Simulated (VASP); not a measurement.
# YIn (P4mm) in VASP: single point with PBEsol

Aim: the single point of YIn with PBEsol.

All numbers are computed with VASP 6.6.1; they aren't measurements. Logs are shortened: lines on timing, memory, paths and dates and some standing lists are left out, and cuts for length are marked.

### 1 The cell of the first run

The structure is tetragonal, space group P4mm (No. 99). Conventional cell: a = 3.810 Å, b = 3.810 Å, c = 3.810 Å, α = 90.00°, β = 90.00°, γ = 90.00°. Y (site symmetry 4mm) has 8 In at 3.26 to 3.34 Å and 6 Y at 3.81 Å within 4.3 Å. In (site symmetry 4mm) has 8 Y at 3.26 to 3.34 Å and 6 In at 3.81 Å within 4.3 Å.

### 2 Single point, PBEsol (all Y atoms moved +0.062 Å, as atom 1 along Cartesian [0 0 1])

INCAR reads:

```
  PREC = Accurate
  ENCUT = 520
  EDIFF = 1E-7
  ISMEAR = 0
  SIGMA = 0.15
  LREAL = F
  LASPH = T
  NELM = 100
  ALGO = Fast
  ISIF = 2
  LWAVE = F
  LCHARG = F
  GGA = PS
  NBANDS = 19
```

KPOINTS reads:

```
Automatic mesh
0
Gamma
  12 12 12
```

POSCAR reads:

```
YIn
1.0
    3.8100000000      0.0000000000      0.0000000000
    0.0000000000      3.8100000000      0.0000000000
    0.0000000000      0.0000000000      3.8100000000
Y In
1 1
Direct
    0.5000000000      0.5000000000      0.5164041995
    0.0000000000      0.0000000000      0.0000000000
```

Potentials or basis: VASP PAW PBE potentials, release 64 (Y_sv, In_d).

The run is started by

```
$ cat potpaw_PBE.64/Y_sv/POTCAR potpaw_PBE.64/In_d/POTCAR > POTCAR
$ mpirun -np 1 vasp_std > vasp.out
```

OUTCAR:

```text
PREC = Accurate
   ENCUT = 520
   EDIFF = 1E-7
   ISMEAR = 0
   LREAL = F
   LASPH = T
   NELM = 100
   ISIF = 2
   GGA = PS

 ion  position               nearest neighbor table
   1  0.500  0.500  0.516-   2 3.26   2 3.26   2 3.26   2 3.26   2 3.34   2 3.34   2 3.34   2 3.34

   2  0.000  0.000  0.000-   1 3.26   1 3.26   1 3.26   1 3.26   1 3.34   1 3.34   1 3.34   1 3.34

  LATTYP: Found a simple cubic cell.
 ALAT       =     3.8100000000

  Lattice vectors:

 A1 = (   3.8100000000,   0.0000000000,   0.0000000000)
 A2 = (   0.0000000000,   3.8100000000,   0.0000000000)
 A3 = (   0.0000000000,   0.0000000000,   3.8100000000)

Analysis of symmetry for initial positions (statically):
=====================================================================
 Subroutine PRICEL returns:
 Original cell was already a primitive cell.

 Routine SETGRP: Setting up the symmetry group for a
 simple cubic supercell.

 Subroutine GETGRP returns: Found  8 space group operations
 (whereof  8 operations were pure point group operations)
 out of a pool of 48 trial point group operations.

The static configuration has the point symmetry C_4v.

Analysis of symmetry for dynamics (positions and initial velocities):
=====================================================================
 Subroutine PRICEL returns:
 Original cell was already a primitive cell.

 Routine SETGRP: Setting up the symmetry group for a
 simple cubic supercell.

 Subroutine GETGRP returns: Found  8 space group operations
 (whereof  8 operations were pure point group operations)
 out of a pool of 48 trial point group operations.

The dynamic configuration has the point symmetry C_4v.

 Subroutine INISYM returns: Found  8 space group operations
 (whereof  8 operations are pure point group operations),
 and found     1 'primitive' translations

----------------------------------------------------------------------------------------

                                     Primitive cell

  volume of cell :      55.3063

  direct lattice vectors                    reciprocal lattice vectors
     3.810000000  0.000000000  0.000000000     0.262467192  0.000000000  0.000000000
     0.000000000  3.810000000  0.000000000     0.000000000  0.262467192  0.000000000
     0.000000000  0.000000000  3.810000000     0.000000000  0.000000000  0.262467192

  length of vectors
     3.810000000  3.810000000  3.810000000     0.262467192  0.262467192  0.262467192

  position of ions in fractional coordinates (direct lattice)
     0.500000000  0.500000000  0.516404200
     0.000000000  0.000000000  0.000000000

  ion indices of the primitive-cell ions
   primitive index   ion index
                 1           1
                 2           2

----------------------------------------------------------------------------------------

 KPOINTS: Automatic mesh

Automatic generation of k-mesh.
 Grid dimensions read from file:
 generate k-points for:   12   12   12

 Generating k-lattice:

  Cartesian coordinates                     Fractional coordinates (reciprocal lattice)
     0.021872266  0.000000000  0.000000000     0.083333333  0.000000000  0.000000000
     0.000000000  0.021872266  0.000000000     0.000000000  0.083333333  0.000000000
     0.000000000  0.000000000  0.021872266     0.000000000  0.000000000  0.083333333

  Length of vectors
     0.021872266  0.021872266  0.021872266

  Shift w.r.t. Gamma in fractional coordinates (k-lattice)
     0.000000000  0.000000000  0.000000000

 Subroutine IBZKPT returns following result:
 ===========================================

 Found    196 irreducible k-points:

 Following reciprocal coordinates:
            Coordinates               Weight
  0.000000  0.000000  0.000000      1.000000
  0.083333  0.000000  0.000000      4.000000
  0.000000  0.000000  0.083333      2.000000
  0.166667  0.000000  0.000000      4.000000
  0.000000  0.000000  0.166667      2.000000
  0.250000  0.000000  0.000000      4.000000
[... 16 lines left out ...]
  0.000000  0.333333  0.083333      8.000000
  0.083333  0.000000  0.333333      8.000000
 [... further k-points ...]
   k-points           NKPTS =    196   k-points in BZ     NKDIM =    196   number of bands    NBANDS=     19
   number of dos      NEDOS =    301   number of ions     NIONS =      2
   total plane-waves  NPLWV =  21952
   dimension x,y,z NGX =    28 NGY =   28 NGZ =   28
   dimension x,y,z NGXF=    56 NGYF=   56 NGZF=   56
   ions per type =               1   1
   NGX,Y,Z   is equivalent  to a cutoff of  12.22, 12.22, 12.22 a.u.
   NGXF,Y,Z  is equivalent  to a cutoff of  24.44, 24.44, 24.44 a.u.
 SYSTEM =  unknown system
   PREC   = accura    normal or accurate (medium, high low for compatibility)
   ISTART =      0    job   : 0-new  1-cont  2-samecut
   ICHARG =      2    charge: 1-file 2-atom 10-const
   ISPIN  =      1    spin polarized calculation?
   LNONCOLLINEAR =      F non collinear calculations
   LSORBIT =      F    spin-orbit coupling
   LASPH  =      T    aspherical Exc in radial PAW
   ENCUT  =  520.0 eV  38.22 Ry    6.18 a.u.   7.08  7.08  7.08*2*pi/ulx,y,z
   NELM   =    100;   NELMIN=  2; NELMDL= -5     # of ELM steps
   EDIFF  = 0.1E-06   stopping-criterion for ELM
   LREAL  =      F    real-space projection
   EDIFFG = 0.1E-05   stopping-criterion for IOM
   NSW    =      0    number of steps for IOM
   IBRION =     -1    ionic relax: 0-MD 1-quasi-New 2-CG
   NFREE  =      0    steps in history (QN), initial steepest desc. (CG)
   ISIF   =      2    stress and relaxation
   ISYM   =      2    0-nonsym 1-usesym 2-fastsym
   POTIM  = 0.5000    time-step for ionic-motion
   TEBEG  =    0.0;   TEEND  =   0.0 temperature during run
   PSTRESS=    0.0 pullay stress
   NELECT =      24.0000    total number of electrons
   NUPDOWN=      -1.0000    fix difference up-down
   EMIN   =  10.00;   EMAX   =-10.00  energy-range for DOS
   EFERMI =   0.00;   METHOD = LEGACY
   ISMEAR =     0;   SIGMA  =   0.15  broadening in eV -4-tet -1-fermi 0-gaus
   EFERMI_NEDOS =   21; number of points for ismear=-14 and -15
   IALGO  =     68    algorithm
   IMIX   =      4    mixing-type and parameters
     AMIX     =   0.40;   BMIX     =  1.00
     AMIX_MAG =   1.60;   BMIX_MAG =  1.00
  volume/ion in A,a.u.               =      27.65       186.61
  Fermi-wavevector in a.u.,A,eV,Ry     =   1.239425  2.342174 20.900922  1.536174
  Thomas-Fermi vector in A             =   2.373909
   LORBIT       =      0    0 simple, 1 ext, 2 COOP (PROOUT), +10 PAW based schemes
   GGA     = PS    functional components
   LHFCALC =     F    Hartree Fock is set to
   AEXX    =    0.0000 exact exchange contribution
   IVDW    =     0    specifies the selected vdW correction
   LEPSILON=     F    determine dielectric tensor
   LRPA    =     F    only Hartree local field effects (RPA)
 non-spin polarized calculation
 RMM-DIIS sequential band-by-band and
 Gauss-broadening in eV      SIGMA  =   0.15
  energy-cutoff  :      520.00
  volume of cell :       55.31
 maximum number of plane-waves:      1504
   NGX = 15   NGY = 15   NGZ = 15

 number of electron      23.9999988 magnetization

 Free energy of the ion-electron system (eV)
  ---------------------------------------------------
  ext. energy  EPLUGINS =         0.00000000
  ---------------------------------------------------
  free energy    TOTEN  =       -10.85377147 eV

  energy without entropy =      -10.84006809  energy(sigma->0) =      -10.84691978

 E-fermi :   5.5218     XC(G=0): -10.2050

 val. band max:        5.5096905184   @ k =   0.0833   0.0000   0.3333
 cond. band min:       5.5285945444   @ k =   0.5000   0.4167   0.0833
 fundamental gap:      0.0189040260
 Fermi energy:         5.5218161432

 k-point     1 :       0.0000    0.0000    0.0000
  band No.  band energies     occupation
      1     -37.5002      2.00000
      2     -17.4329      2.00000
      3     -17.4327      2.00000
      4     -17.4327      2.00000
      5      -8.7773      2.00000
      6      -8.7771      2.00000
[... 11 lines left out ...]
     18       8.8370      0.00000
     19      11.5765      0.00000

 k-point     2 :       0.0833    0.0000    0.0000
  band No.  band energies     occupation
      1     -37.4995      2.00000
      2     -17.4456      2.00000
      3     -17.4320      2.00000
      4     -17.4318      2.00000
      5      -8.7763      2.00000
      6      -8.7693      2.00000
[... 11 lines left out ...]
     18       9.3843      0.00000
     19      12.0092      0.00000

 k-point     3 :       0.0000    0.0000    0.0833
  band No.  band energies     occupation
      1     -37.4995      2.00000
      2     -17.4458      2.00000
      3     -17.4318      2.00000
      4     -17.4318      2.00000
      5      -8.7765      2.00000
      6      -8.7692      2.00000
[... 11 lines left out ...]
     18       9.3782      0.00000
     19      12.0218      0.00000

 k-point     4 :       0.1667    0.0000    0.0000
  band No.  band energies     occupation
      1     -37.4976      2.00000
      2     -17.4804      2.00000
      3     -17.4296      2.00000
      4     -17.4294      2.00000
      5      -8.7741      2.00000
      6      -8.7477      2.00000
[... 11 lines left out ...]
     18      10.1612      0.00000
     19      12.7326      0.00000

 k-point     5 :       0.0000    0.0000    0.1667
  band No.  band energies     occupation
      1     -37.4976      2.00000
      2     -17.4805      2.00000
      3     -17.4294      2.00000
      4     -17.4294      2.00000
      5      -8.7742      2.00000
      6      -8.7476      2.00000
[... 11 lines left out ...]
     18      10.1548      0.00000
     19      12.7413      0.00000
[... 334 lines left out ...]
      2     -17.5261      2.00000
      3     -17.4382      2.00000
      4     -17.4250      2.00000
      5      -8.7656      2.00000
      6      -8.7156      2.00000
[... 11 lines left out ...]
     18      11.1916      0.00000
     19      13.3061      0.00000

 k-point    22 :       0.3333    0.0833    0.0000
  band No.  band energies     occupation
      1     -37.4917      2.00000
      2     -17.5722      2.00000
      3     -17.4346      2.00000
      4     -17.4217      2.00000
      5      -8.7626      2.00000
      6      -8.7216      2.00000
[... 11 lines left out ...]
     18      12.0022      0.00000
     19      12.7135      0.00000

 k-point    23 :       0.0000    0.3333    0.0833
  band No.  band energies     occupation
      1     -37.4917      2.00000
      2     -17.5722      2.00000
      3     -17.4348      2.00000
      4     -17.4215      2.00000
      5      -8.7626      2.00000
      6      -8.7212      2.00000
[... 11 lines left out ...]
     18      12.0294      0.00000
     19      12.6942      0.00000

 k-point    24 :       0.0833    0.0000    0.3333
  band No.  band energies     occupation
      1     -37.4917      2.00000
      2     -17.5723      2.00000
      3     -17.4346      2.00000
      4     -17.4215      2.00000
      5      -8.7626      2.00000
      6      -8.7211      2.00000
[... 11 lines left out ...]
     18      12.0209      0.00000
     19      12.7057      0.00000

 [... further k-points ...]

------------------------ aborting loop because EDIFF is reached ----------------------------------------

  FORCE on cell =-STRESS in cart. coord.  units (eV):
  Direction    XX          YY          ZZ          XY          YZ          ZX
  --------------------------------------------------------------------------------------
  -------------------------------------------------------------------------------------
  Total       -1.5085173     -1.5085173     -1.5187460      0.0000000     -0.0000000      0.0000000
  in kB      -43.7004554    -43.7004554    -43.9967705      0.0000000     -0.0000000      0.0000000
  external PRESSURE =     -43.7992271 kB  Pullay stress =       0.0000000 kB

 VOLUME and BASIS-vectors are now :
 -----------------------------------------------------------------------------
  energy-cutoff  :      520.00
  volume of cell :       55.31
      direct lattice vectors                 reciprocal lattice vectors
     3.810000000  0.000000000  0.000000000     0.262467192  0.000000000  0.000000000
     0.000000000  3.810000000  0.000000000     0.000000000  0.262467192  0.000000000
     0.000000000  0.000000000  3.810000000     0.000000000  0.000000000  0.262467192

 POSITION                                       TOTAL-FORCE (eV/Angst)
 -----------------------------------------------------------------------------------
      1.90500      1.90500      1.96750         0.000000     -0.000000     -0.146135
      0.00000      0.00000      0.00000         0.000000      0.000000      0.146135
 -----------------------------------------------------------------------------------
    total drift:                                0.000000      0.000000     -0.000065

  FREE ENERGIE OF THE ION-ELECTRON SYSTEM (eV)
  ---------------------------------------------------
  free  energy   TOTEN  =       -10.8537714715 eV

  energy  without entropy=      -10.8400680873  energy(sigma->0) =      -10.84691978
```

Run time: 9 min. Hardware: 1 thread of Oxide Virtual Turin-like, shared host; peak memory 0.31 GiB.

What came out:

* Free energy: -10.8538 eV
* Pressure: -4.4 GPa
* Largest force: 0.146 eV/Å
* Band gap on the k mesh: zero (bands 12 and 13 overlap by 2.58 eV)

Forces on the atoms (eV/Å):
```
Y    0.000  0.000 -0.146
In   0.000  0.000  0.146
```

Caveat: the cell differs from its parent crystal (all Y atoms moved +0.062 Å, as atom 1 along Cartesian [0 0 1]); the cell stands under tension; the PAW data sets were made with another functional, which shifts forces and pressure a little; spin-orbit coupling is left out, which moves the levels of the heavy elements.
